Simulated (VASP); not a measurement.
# AgO (P2_1/c) in VASP: further runs

Runs on AgO. Level: LDA. Tasks: single point, relaxation of cell and atoms.

Everything below comes from runs of VASP 6.6.1. Logs are shortened: lines on timing, memory, paths and dates and some standing lists are left out, and cuts for length are marked.

**1. The cell of the first run**

Symmetry: P2_1/c, No. 14, monoclinic system. Conventional cell: a = 5.715 Å, b = 3.443 Å, c = 5.460 Å, α = 90.00°, β = 108.15°, γ = 90.00°. Within 2.7 Å of Ag (site symmetry -1) lie 4 O at 2.06 to 2.66 Å. Within 2.7 Å of Ag (site symmetry -1) lie 4 O at 2.00 to 2.01 Å. Within 2.9 Å of O (site symmetry 1) lie 6 Ag at 2.00 to 2.86 Å and 4 O at 2.79 to 2.88 Å.

**2. Single point, LDA**

File INCAR:

```
ALGO = Normal
EDIFF = 1E-6
ENCUT = 520
ISIF = 2
ISMEAR = 0
LASPH = T
LCHARG = F
LREAL = F
LWAVE = F
NBANDS = 44
NELM = 100
PREC = Accurate
SIGMA = 0.01
```

File KPOINTS:

```
k-points
0
Gamma
  6 8 6
```

File POSCAR:

```
AgO
1.0
    5.7149428539      0.0000000000     -0.0418961168
    0.0000000000      3.4434756595      0.0000000000
   -1.6624079180      0.0000000000      5.2008158208
Ag O
4 4
Direct
    0.0000000000      0.0000000000      0.0000000000
    0.0000000000      0.5000000000      0.5000000000
    0.5000000000      0.0000000000      0.5000000000
    0.5000000000      0.5000000000      0.0000000000
    0.2907011706      0.3341479782      0.2158537955
    0.7092988294      0.8341479782      0.2841462045
    0.7092988294      0.6658520218      0.7841462045
    0.2907011706      0.1658520218      0.7158537955
```

Potentials or basis: VASP PAW LDA potentials, release 64 (Ag, O).

Run with:

```
$ cat potpaw_LDA.64/Ag/POTCAR potpaw_LDA.64/O/POTCAR > POTCAR
$ mpirun -np 1 vasp_std > vasp.out
```

OUTCAR:

```text
EDIFF = 1E-6
   ENCUT = 520
   ISIF = 2
   ISMEAR = 0
   LASPH = T
   LREAL = F
   NELM = 100
   PREC = Accurate

 ion  position               nearest neighbor table
   1  0.000  0.000  0.000-   5 2.06   7 2.06   6 2.66   8 2.66   2 3.23   2 3.23   2 3.23   2 3.23
                             3 3.28   3 3.28   4 3.34   4 3.34   4 3.34   4 3.34
   2  0.000  0.500  0.500-   6 2.06   8 2.06   7 2.66   5 2.66   1 3.23   1 3.23   1 3.23   1 3.23
                             4 3.28   4 3.28   3 3.34   3 3.34   3 3.34   3 3.34
   3  0.500  0.000  0.500-   5 2.00   7 2.00   6 2.01   8 2.01   4 3.23   4 3.23   4 3.23   4 3.23
                             1 3.28   1 3.28   2 3.34   2 3.34   2 3.34   2 3.34
   4  0.500  0.500  0.000-   6 2.00   8 2.00   7 2.01   5 2.01   3 3.23   3 3.23   3 3.23   3 3.23
                             2 3.28   2 3.28   1 3.34   1 3.34   1 3.34   1 3.34
   5  0.291  0.334  0.216-   3 2.00   4 2.01   1 2.06   2 2.66
   6  0.709  0.834  0.284-   4 2.00   3 2.01   2 2.06   1 2.66
   7  0.709  0.666  0.784-   3 2.00   4 2.01   1 2.06   2 2.66
   8  0.291  0.166  0.716-   4 2.00   3 2.01   2 2.06   1 2.66

  LATTYP: Found a simple monoclinic cell.
 ALAT       =     5.4600444401
 B/A-ratio  =     0.6306680646
 C/A-ratio  =     1.0467124369
 COS(beta)  =    -0.3114423894

  Lattice vectors:

 A1 = (  -1.6624079180,   0.0000000000,   5.2008158208)
 A2 = (   0.0000000000,  -3.4434756595,   0.0000000000)
 A3 = (   5.7149428539,   0.0000000000,  -0.0418961168)

Analysis of symmetry for initial positions (statically):
=====================================================================
 Subroutine PRICEL returns:
 Original cell was already a primitive cell.

 Routine SETGRP: Setting up the symmetry group for a
 simple monoclinic supercell.

 Subroutine GETGRP returns: Found  4 space group operations
 (whereof  2 operations were pure point group operations)
 out of a pool of  4 trial point group operations.

The static configuration has the point symmetry S_2 .
 The point group associated with its full space group is C_2h.

Analysis of symmetry for dynamics (positions and initial velocities):
=====================================================================
 Subroutine PRICEL returns:
 Original cell was already a primitive cell.

 Routine SETGRP: Setting up the symmetry group for a
 simple monoclinic supercell.

 Subroutine GETGRP returns: Found  4 space group operations
 (whereof  2 operations were pure point group operations)
 out of a pool of  4 trial point group operations.

The dynamic configuration has the point symmetry S_2 .
 The point group associated with its full space group is C_2h.

 Subroutine INISYM returns: Found  4 space group operations
 (whereof  2 operations are pure point group operations),
 and found     1 'primitive' translations

----------------------------------------------------------------------------------------

                                     Primitive cell

  volume of cell :     102.1084

  direct lattice vectors                    reciprocal lattice vectors
     5.714942854  0.000000000 -0.041896117     0.175390871  0.000000000  0.056062584
     0.000000000  3.443475659  0.000000000     0.000000000  0.290404260  0.000000000
    -1.662407918  0.000000000  5.200815821     0.001412893  0.000000000  0.192729148

  length of vectors
     5.715096422  3.443475659  5.460044440     0.184133025  0.290404260  0.192734327

  position of ions in fractional coordinates (direct lattice)
     0.000000000  0.000000000  0.000000000
     0.000000000  0.500000000  0.500000000
     0.500000000  0.000000000  0.500000000
     0.500000000  0.500000000  1.000000000
     0.290701171  0.334147978  0.215853796
     0.709298829  0.834147978  0.284146204
     0.709298829  0.665852022  0.784146204
     0.290701171  0.165852022  0.715853796

  ion indices of the primitive-cell ions
   primitive index   ion index
                 1           1
                 2           2
                 3           3
                 4           4
                 5           5
                 6           6
                 7           7
                 8           8

----------------------------------------------------------------------------------------

 KPOINTS: k-points

Automatic generation of k-mesh.
 Grid dimensions read from file:
 generate k-points for:    6    8    6

 Generating k-lattice:

  Cartesian coordinates                     Fractional coordinates (reciprocal lattice)
     0.029231812  0.000000000  0.009343764     0.166666667  0.000000000  0.000000000
     0.000000000  0.036300532  0.000000000     0.000000000  0.125000000  0.000000000
     0.000235482  0.000000000  0.032121525     0.000000000  0.000000000  0.166666667

  Length of vectors
     0.030688838  0.036300532  0.032122388

  Shift w.r.t. Gamma in fractional coordinates (k-lattice)
     0.000000000  0.000000000  0.000000000

 Subroutine IBZKPT returns following result:
[... 59 lines left out ...]
   GGA     = CA    functional components
   LHFCALC =     F    Hartree Fock is set to
   AEXX    =    0.0000 exact exchange contribution
   IVDW    =     0    specifies the selected vdW correction
   LEPSILON=     F    determine dielectric tensor
   LRPA    =     F    only Hartree local field effects (RPA)
 non-spin polarized calculation
 Gauss-broadening in eV      SIGMA  =   0.01
  energy-cutoff  :      520.00
  volume of cell :      102.11
 maximum number of plane-waves:      2782
 NGX is ok and might be reduce to    48
   NGX = 21   NGY = 13   NGZ = 21

 number of electron      68.0000003 magnetization

 Free energy of the ion-electron system (eV)
  ---------------------------------------------------
  ext. energy  EPLUGINS =         0.00000000
  ---------------------------------------------------
  free energy    TOTEN  =       -38.74338732 eV

  energy without entropy =      -38.74336245  energy(sigma->0) =      -38.74337488

 E-fermi :   5.8139     XC(G=0): -12.1840

 val. band max:        5.8059542065   @ k =   0.0000   0.0000   0.0000
 cond. band min:       5.8269220277   @ k =  -0.3333   0.1250   0.3333
 fundamental gap:      0.0209678212
 Fermi energy:         5.8138853137

 k-point     1 :       0.0000    0.0000    0.0000
  band No.  band energies     occupation
      1     -13.1044      2.00000
      2     -12.2769      2.00000
      3     -11.9929      2.00000
      4     -11.9300      2.00000
      5      -1.9055      2.00000
      6      -1.8493      2.00000
[... 36 lines left out ...]
     43      14.4381      0.00000
     44      17.0813      0.00000

 k-point     2 :       0.1667    0.0000    0.0000
  band No.  band energies     occupation
      1     -13.0618      2.00000
      2     -12.2551      2.00000
      3     -12.0495      2.00000
      4     -11.9546      2.00000
      5      -1.8263      2.00000
      6      -1.7427      2.00000
[... 36 lines left out ...]
     43      14.3882      0.00000
     44      16.8782      0.00000

 k-point     3 :       0.3333    0.0000    0.0000
  band No.  band energies     occupation
      1     -12.9591      2.00000
      2     -12.1948      2.00000
      3     -12.1796      2.00000
      4     -12.0204      2.00000
      5      -1.6420      2.00000
      6      -1.6289      2.00000
[... 36 lines left out ...]
     43      15.1085      0.00000
     44      15.9706      0.00000

 k-point     4 :       0.5000    0.0000    0.0000
  band No.  band energies     occupation
      1     -12.8929      2.00000
      2     -12.2594      2.00000
      3     -12.1208      2.00000
      4     -12.0973      2.00000
      5      -1.5986      2.00000
      6      -1.5293      2.00000
[... 882 lines left out ...]
     43      14.9473      0.00000
     44      15.9010      0.00000

 k-point    23 :       0.3333    0.0000    0.1667
  band No.  band energies     occupation
      1     -12.8621      2.00000
      2     -12.2291      2.00000
      3     -12.1737      2.00000
      4     -12.1132      2.00000
      5      -1.6399      2.00000
      6      -1.4169      2.00000
[... 36 lines left out ...]
     43      14.5608      0.00000
     44      16.0824      0.00000

 k-point    24 :       0.5000    0.0000    0.1667
  band No.  band energies     occupation
      1     -12.8506      2.00000
      2     -12.2425      2.00000
      3     -12.2052      2.00000
      4     -12.0798      2.00000
      5      -1.6060      2.00000
      6      -1.3756      2.00000
[... 36 lines left out ...]
     43      14.9317      0.00000
     44      16.2415      0.00000

 [... further k-points ...]

------------------------ aborting loop because EDIFF is reached ----------------------------------------

  FORCE on cell =-STRESS in cart. coord.  units (eV):
  Direction    XX          YY          ZZ          XY          YZ          ZX
  --------------------------------------------------------------------------------------
  -------------------------------------------------------------------------------------
  Total        0.0724700     -0.0302403      0.1349814      0.0000000      0.0000000      0.0368707
  in kB        1.1371230     -0.4744987      2.1179849      0.0000000      0.0000000      0.5785366
  external PRESSURE =       0.9268697 kB  Pullay stress =       0.0000000 kB

 VOLUME and BASIS-vectors are now :
 -----------------------------------------------------------------------------
  energy-cutoff  :      520.00
  volume of cell :      102.11
      direct lattice vectors                 reciprocal lattice vectors
     5.714942854  0.000000000 -0.041896117     0.175390871  0.000000000  0.056062584
     0.000000000  3.443475659  0.000000000     0.000000000  0.290404260  0.000000000
    -1.662407918  0.000000000  5.200815821     0.001412893  0.000000000  0.192729148

 POSITION                                       TOTAL-FORCE (eV/Angst)
 -----------------------------------------------------------------------------------
      0.00000      0.00000      0.00000         0.000000      0.000000      0.000000
     -0.83120      1.72174      2.60041         0.000000      0.000000      0.000000
      2.02627      0.00000      2.57946         0.000000      0.000000      0.000000
      2.85747      1.72174     -0.02095         0.000000      0.000000      0.000000
      1.30250      1.15063      1.11044        -0.035014      0.025077      0.003901
      3.58124      2.87237      1.44808         0.035014      0.025077     -0.003901
      2.75003      2.29285      4.04848         0.035014     -0.025077     -0.003901
      0.47130      0.57111      3.71084        -0.035014     -0.025077      0.003901
 -----------------------------------------------------------------------------------
    total drift:                                0.000000     -0.000000     -0.000000

  FREE ENERGIE OF THE ION-ELECTRON SYSTEM (eV)
  ---------------------------------------------------
  free  energy   TOTEN  =       -38.7433873163 eV

  energy  without entropy=      -38.7433624467  energy(sigma->0) =      -38.74337488
```

Run time: 10 min. Hardware: 1 thread of Intel Xeon 8259CL, shared host; peak memory 0.42 GiB.

Results:

```
Free energy            : -38.7434 eV
Pressure               : 0.1 GPa
Largest force          : 0.043 eV/Å
Band gap on the k mesh : 0.02 eV (least direct gap 0.40 eV)
```

Forces in eV/Å, atoms in the order of the input:
```
Ag   0.000  0.000  0.000
Ag   0.000  0.000  0.000
Ag   0.000  0.000  0.000
Ag   0.000  0.000  0.000
O   -0.035  0.025  0.004
O    0.035  0.025 -0.004
O    0.035 -0.025 -0.004
O   -0.035 -0.025  0.004
```

Stress tensor (GPa, compression positive):
```
 0.11  0.00  0.06
 0.00 -0.05  0.00
 0.06  0.00  0.21
```

Levels at points of the mesh, in eV from the valence-band top:
```csv
k point,band 31,band 32,band 33,band 34,band 35,band 36,band 37,band 38
"(0.00, 0.00, 0.00)",-1.79,-1.67,-0.72,0.00,0.94,1.51,1.68,4.13
"(0.50, 0.00, 0.00)",-1.41,-1.20,-1.05,-0.48,0.04,1.30,3.31,3.70
"(0.00, 0.50, 0.00)",-1.48,-1.48,-1.03,-1.03,1.11,1.11,4.71,4.71
"(0.50, 0.50, 0.00)",-1.32,-1.32,-0.56,-0.56,0.64,0.64,4.56,4.56
"(0.00, 0.00, 0.50)",-1.39,-1.39,-0.74,-0.74,0.32,0.32,3.26,3.26
"(0.50, 0.00, 0.50)",-1.46,-1.46,-1.18,-1.18,0.47,0.47,3.87,3.87
"(0.00, 0.50, 0.50)",-1.40,-1.40,-0.87,-0.87,0.15,0.15,5.30,5.30
"(0.50, 0.50, 0.50)",-1.66,-1.66,-0.10,-0.10,1.12,1.12,4.51,4.51
```

A k mesh can miss the band edges.

**3. Relaxation of cell and atoms, LDA**

This run uses another cell than the first one, of 13.25 Å³/atom.

File INCAR:

```
PREC = Accurate
ENCUT = 600
EDIFF = 1E-6
ISMEAR = 0
SIGMA = 0.01
LREAL = False
LASPH = True
NELM = 100
ALGO = Normal
ISIF = 3
LWAVE = False
LCHARG = False
GGA = CA
IBRION = 2
NSW = 80
EDIFFG = -0.005
KPAR = 4
```

File KPOINTS:

```
Automatic mesh
0
Gamma
  6 8 6
```

File POSCAR:

```
AgO
1.0
    5.8517000000      0.0000000000      0.0000000000
    0.0000000000      3.4674000000      0.0000000000
   -1.6638825077      0.0000000000      5.2252806088
Ag O
4 4
Direct
    0.0000000000      0.0000000000      0.0000000000
    0.0000000000      0.5000000000      0.5000000000
    0.5000000000      0.0000000000      0.5000000000
    0.5000000000      0.5000000000      0.0000000000
    0.2949000000      0.3470000000      0.2187000000
    0.7051000000      0.8470000000      0.2813000000
    0.7051000000      0.6530000000      0.7813000000
    0.2949000000      0.1530000000      0.7187000000
```

Potentials or basis: VASP PAW LDA potentials, release 64 (Ag, O).

Run with:

```
$ cat potpaw_LDA.64/Ag/POTCAR potpaw_LDA.64/O/POTCAR > POTCAR
$ mpirun -np 4 vasp_std > vasp.out
```

Wall time 27 min (4 MPI ranks of Intel Xeon 6975P-C (Granite Rapids), shared host); peak memory 0.49 GiB.

It converged, with:

```
Free energy                           : -38.7586 eV
Relaxed volume                        : 12.69 Å³/atom
Relaxed cell                          : a = 5.684 Å, b = 3.437 Å, c = 5.454 Å, α = 90.00°, β = 107.65°, γ = 90.00°
Space group after relaxing (to 0.1 Å) : P2_1/c (No. 14)
Energy gained by relaxing             : 18.6 meV/atom
Ionic steps                           : 37
Pressure after relaxing               : 0.0 GPa
Largest force after relaxing          : 0.005 eV/Å
Band gap on the k mesh                : 0.02 eV (least direct gap 0.39 eV)
```

Forces in eV/Å, atoms in the order of the input:
```
Ag   0.000  0.000  0.000
Ag   0.000  0.000  0.000
Ag   0.000  0.000  0.000
Ag   0.000  0.000  0.000
O    0.002  0.004 -0.002
O   -0.002  0.004  0.002
O   -0.002 -0.004  0.002
O    0.002 -0.004 -0.002
```

Stress tensor (GPa, compression positive):
```
-0.02  0.00  0.03
 0.00  0.06  0.00
 0.03  0.00  0.06
```

Step by step:
```tsv
step	energy change (eV)	largest force (eV/Å)	pressure (GPa)	volume (Å³)
1	0.0000	0.4852	-6.35	106.02
2	-0.0731	0.3874	6.03	98.15
3	-0.1290	0.3054	0.58	101.13
4	-0.1435	0.1330	0.08	101.35
5	-0.1441	0.1223	-0.01	101.41
6	-0.1474	0.0197	-0.12	101.44
7	-0.1475	0.0270	-0.12	101.45
8	-0.1477	0.0194	0.13	101.31
9	-0.1477	0.0187	0.19	101.29
10	-0.1478	0.0165	0.17	101.32
11	-0.1481	0.0121	0.12	101.41
12	-0.1480	0.0207	-0.01	101.58
13	-0.1482	0.0129	0.05	101.47
14	-0.1483	0.0143	-0.03	101.54
15	-0.1483	0.0202	-0.18	101.65
16	-0.1484	0.0196	-0.17	101.64
17	-0.1485	0.0184	-0.13	101.61
18	-0.1487	0.0196	-0.03	101.57
19	-0.1487	0.0207	0.04	101.55
20	-0.1487	0.0203	0.01	101.56
21	-0.1487	0.0124	0.02	101.56
22	-0.1487	0.0092	0.03	101.56
23	-0.1488	0.0054	-0.01	101.59
24	-0.1488	0.0090	-0.10	101.66
25	-0.1489	0.0111	-0.06	101.63
26	-0.1489	0.0207	0.06	101.55
27	-0.1489	0.0168	0.02	101.58
28	-0.1489	0.0153	0.00	101.59
29	-0.1489	0.0113	0.01	101.59
30	-0.1490	0.0068	0.03	101.56
31	-0.1490	0.0068	-0.01	101.59
32	-0.1490	0.0096	-0.05	101.61
33	-0.1490	0.0107	-0.02	101.59
34	-0.1490	0.0150	0.02	101.56
35	-0.1490	0.0108	0.02	101.56
36	-0.1491	0.0039	0.04	101.54
37	-0.1491	0.0049	0.03	101.54
```

Final structure:
```
Ag O
1.0
     5.68370    0.00000   -0.02165
     0.00000    3.43741    0.00000
    -1.63377    0.00000    5.20352
Ag O
4 4
Direct
  0.00000 0.00000 0.00000
  0.00000 0.50000 0.50000
  0.50000 0.00000 0.50000
  0.50000 0.50000 0.00000
  0.28875 0.33727 0.21854
  0.71125 0.83727 0.28146
  0.71125 0.66273 0.78146
  0.28875 0.16273 0.71854
```

Levels at points of the mesh, in eV from the valence-band top:
| k point | band 31 | band 32 | band 33 | band 34 | band 35 | band 36 | band 37 | band 38 |
| --- | --- | --- | --- | --- | --- | --- | --- | --- |
| (0.00, 0.00, 0.00) | -1.77 | -1.66 | -0.67 | 0.00 | 0.98 | 1.48 | 1.66 | 4.15 |
| (0.50, 0.00, 0.00) | -1.37 | -1.19 | -0.97 | -0.48 | 0.02 | 1.26 | 3.31 | 3.70 |
| (0.00, 0.50, 0.00) | -1.51 | -1.51 | -1.03 | -1.03 | 1.12 | 1.12 | 4.77 | 4.77 |
| (0.50, 0.50, 0.00) | -1.31 | -1.31 | -0.51 | -0.51 | 0.61 | 0.61 | 4.62 | 4.62 |
| (0.00, 0.00, 0.50) | -1.38 | -1.38 | -0.69 | -0.69 | 0.33 | 0.33 | 3.27 | 3.27 |
| (0.50, 0.00, 0.50) | -1.45 | -1.45 | -1.18 | -1.18 | 0.48 | 0.48 | 3.93 | 3.93 |
| (0.00, 0.50, 0.50) | -1.39 | -1.39 | -0.86 | -0.86 | 0.13 | 0.13 | 5.37 | 5.37 |
| (0.50, 0.50, 0.50) | -1.66 | -1.66 | -0.05 | -0.05 | 1.11 | 1.11 | 4.58 | 4.58 |

A k mesh can miss the band edges. Zero-point motion and thermal expansion aren't in these numbers.
